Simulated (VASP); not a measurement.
# B2W (P6/mmm) in VASP: notebook, part 2 of 2

VASP 6.6.1.

## (4) Single point, r2SCAN

Contents of POSCAR:

```
B2W
1.0
    3.0200014205      0.0000000000      0.0000000000
   -1.5100007103      2.6153979496      0.0000000000
    0.0000000000      0.0000000000      3.0500000000
B W
2 1
Direct
    0.3333333333      0.6666666667      0.5000000000
    0.6666666667      0.3333333333      0.5000000000
    0.0000000000      0.0000000000      0.0000000000
```

Contents of INCAR.step1:

```
PREC     = Accurate       # precision mode
ENCUT    = 520            # plane-wave cutoff, eV
ISMEAR   = 0              # smearing method
SIGMA    = 0.1            # smearing width, eV
LREAL    = F              # projectors in reciprocal space
LASPH    = T              # aspherical terms in the spheres
NELM     = 100            # most SCF steps
NBANDS   = 17             # bands
GGA      = PE             # functional
ALGO     = Normal         # electronic algorithm
EDIFF    = 1E-4           # SCF threshold, eV
LWAVE    = T              # write WAVECAR
LCHARG   = F              # write CHGCAR
```

Contents of INCAR.step2:

```
PREC     = Accurate       # precision mode
ENCUT    = 520            # plane-wave cutoff, eV
EDIFF    = 1E-6           # SCF threshold, eV
ISMEAR   = 0              # smearing method
SIGMA    = 0.1            # smearing width, eV
LREAL    = F              # projectors in reciprocal space
LASPH    = T              # aspherical terms in the spheres
NELM     = 100            # most SCF steps
ALGO     = Normal         # electronic algorithm
ISIF     = 2              # what is computed and relaxed
LWAVE    = F              # write WAVECAR
LCHARG   = T              # write CHGCAR
METAGGA  = R2SCAN         # meta-GGA
LMIXTAU  = T            
LELF     = T              # ELF
LVHAR    = T            
NBANDS   = 17             # bands
ISTART   = 1
```

Contents of KPOINTS:

```
regular mesh
0
Gamma
  24 24 20
```

Potentials or basis: VASP PAW PBE potentials, release 64 (B, W_sv).

The run is started by

```sh
$ cat potpaw_PBE.64/B/POTCAR potpaw_PBE.64/W_sv/POTCAR > POTCAR
$ cp INCAR.step1 INCAR
$ mpirun -np 1 vasp_std > vasp.out
$ cp INCAR.step2 INCAR
$ mpirun -np 1 vasp_std > vasp.out
```

OUTCAR:

```text
PREC = Accurate
   ENCUT = 520
   EDIFF = 1E-6
   ISMEAR = 0
   LREAL = F
   LASPH = T
   NELM = 100
   ISIF = 2
   METAGGA = R2SCAN
   ISTART = 1

 ion  position               nearest neighbor table
   1  0.333  0.667  0.500-   2 1.74   2 1.74   2 1.74   3 2.32   3 2.32   3 2.32   3 2.32   3 2.32
                             3 2.32
   2  0.667  0.333  0.500-   1 1.74   1 1.74   1 1.74   3 2.32   3 2.32   3 2.32   3 2.32   3 2.32
                             3 2.32
   3  0.000  0.000  0.000-   1 2.32   2 2.32   1 2.32   2 2.32   2 2.32   2 2.32   1 2.32   1 2.32
                             2 2.32   2 2.32   1 2.32   1 2.32

  LATTYP: Found a hexagonal cell.
 ALAT       =     3.0200014205
 C/A-ratio  =     1.0099332998

  Lattice vectors:

 A1 = (   3.0200014205,   0.0000000000,   0.0000000000)
 A2 = (  -1.5100007103,   2.6153979496,   0.0000000000)
 A3 = (   0.0000000000,   0.0000000000,   3.0500000000)

Analysis of symmetry for initial positions (statically):
=====================================================================
 Subroutine PRICEL returns:
 Original cell was already a primitive cell.

[... 166 lines left out ...]
  ext. energy  EPLUGINS =         0.00000000
  ---------------------------------------------------
  free energy    TOTEN  =       -65.86462857 eV

  energy without entropy =      -65.85971490  energy(sigma->0) =      -65.86217173

 E-fermi :  13.6937     XC(G=0): -15.3228

 val. band max:       13.6893927414   @ k =   0.2083   0.0000   0.4500
 cond. band min:      13.6950653861   @ k =   0.3333   0.2083   0.1000
 fundamental gap:      0.0056726446
 Fermi energy:        13.6937080788

 k-point     1 :       0.0000    0.0000    0.0000
  band No.  band energies     occupation
      1     -63.5016      2.00000
      2     -27.2102      2.00000
      3     -26.9288      2.00000
      4     -26.9288      2.00000
      5      -4.1590      2.00000
      6       7.0713      2.00000
[... 457 lines left out ...]
      4     -27.0897      2.00000
      5       0.0264      2.00000
      6       1.6202      2.00000
[... 9 lines left out ...]
     16      23.7223      0.00000
     17      27.8301      0.00000

 [... further k-points ...]
[... 5 lines left out ...]
  --------------------------------------------------------------------------------------
  -------------------------------------------------------------------------------------
  Total        4.2727542      4.2727542      6.7909673     -0.0000000      0.0000000      0.0000000
  in kB      284.1670565    284.1670565    451.6452586     -0.0000000      0.0000000      0.0000000
  external PRESSURE =     339.9931239 kB  Pullay stress =       0.0000000 kB

 VOLUME and BASIS-vectors are now :
 -----------------------------------------------------------------------------
  energy-cutoff  :      520.00
  volume of cell :       24.09
      direct lattice vectors                 reciprocal lattice vectors
     3.020001420  0.000000000  0.000000000     0.331125672  0.191175496  0.000000000
    -1.510000710  2.615397950  0.000000000     0.000000000  0.382350992  0.000000000
     0.000000000  0.000000000  3.050000000     0.000000000  0.000000000  0.327868852

 POSITION                                       TOTAL-FORCE (eV/Angst)
 -----------------------------------------------------------------------------------
     -0.00000      1.74360      1.52500        -0.000000      0.000000      0.000000
      1.51000      0.87180      1.52500         0.000000     -0.000000      0.000000
      0.00000      0.00000      0.00000         0.000000      0.000000      0.000000
 -----------------------------------------------------------------------------------
    total drift:                               -0.000000      0.000000      0.000000

  FREE ENERGIE OF THE ION-ELECTRON SYSTEM (eV)
  ---------------------------------------------------
  free  energy   TOTEN  =       -65.8646285727 eV

  energy  without entropy=      -65.8597148969  energy(sigma->0) =      -65.86217173
```

OSZICAR.step1:

```text
N       E                     dE             d eps       ncg     rms          rms(c)
DAV:   1     0.121256991044E+03    0.12126E+03   -0.10321E+04 22870   0.128E+03
DAV:   2    -0.259342748410E+02   -0.14719E+03   -0.14320E+03 26467   0.347E+02
DAV:   3    -0.297809913314E+02   -0.38467E+01   -0.37898E+01 27408   0.518E+01
DAV:   4    -0.298025778462E+02   -0.21587E-01   -0.21554E-01 27362   0.400E+00
DAV:   5    -0.298026910437E+02   -0.11320E-03   -0.11319E-03 27308   0.298E-01    0.369E+01
DAV:   6    -0.262821513821E+02    0.35205E+01   -0.13128E+01 25961   0.266E+01    0.105E+01
DAV:   7    -0.262590724327E+02    0.23079E-01   -0.27756E-01 24291   0.426E+00    0.637E+00
DAV:   8    -0.262425028133E+02    0.16570E-01   -0.12771E-02 27870   0.127E+00    0.478E-01
DAV:   9    -0.262419106445E+02    0.59217E-03   -0.12040E-03 25769   0.355E-01    0.802E-02
DAV:  10    -0.262418941988E+02    0.16446E-04   -0.71724E-05 14593   0.702E-02
   1 F= -.26241894E+02 E0= -.26239276E+02  d E =-.523700E-02
```

Wall time 8 min (1 thread of Intel Xeon 8481C, shared host); peak memory 0.37 GiB.

Results:

```yaml
Free_energy: -65.8646 eV
Pressure: 34.0 GPa
Band_gap_on_the_k_mesh: zero (bands 10 and 11 overlap by 5.06 eV)
```

Stress tensor (GPa, compression positive):
```
28.42  0.00  0.00
 0.00 28.42  0.00
 0.00  0.00 45.16
```

Caveat: the stress differs along the axes, from 28 to 45 GPa; the PAW data sets were made with another functional, which shifts forces and pressure a little; spin-orbit coupling is left out, which moves the levels of the heavy elements.

## (5) The runs side by side

| k mesh | gap on the mesh (eV) | pressure (GPa) |
| --- | --- | --- |
| 18 × 18 × 16 | none | 34.0 |
| 21 × 21 × 18 | none | 34.0 |
| 24 × 24 × 20 | none | 34.0 |

Alike in all rows: task single point; level r2SCAN; potentials or basis VASP PAW PBE potentials, release 64 (B, W_sv); no spin polarisation; cell as given; cutoff (eV) 520; smearing gaussian 0.1 eV.

Caveats: the stress differs along the axes, from 28 to 45 GPa; the PAW data sets were made with another functional, which shifts forces and pressure a little; spin-orbit coupling is left out, which moves the levels of the heavy elements.

Total energies depend on the potentials used, so only differences within one code and one set of settings carry meaning.

The gap in the log of VASP goes by the Fermi energy; the results here count the filled bands.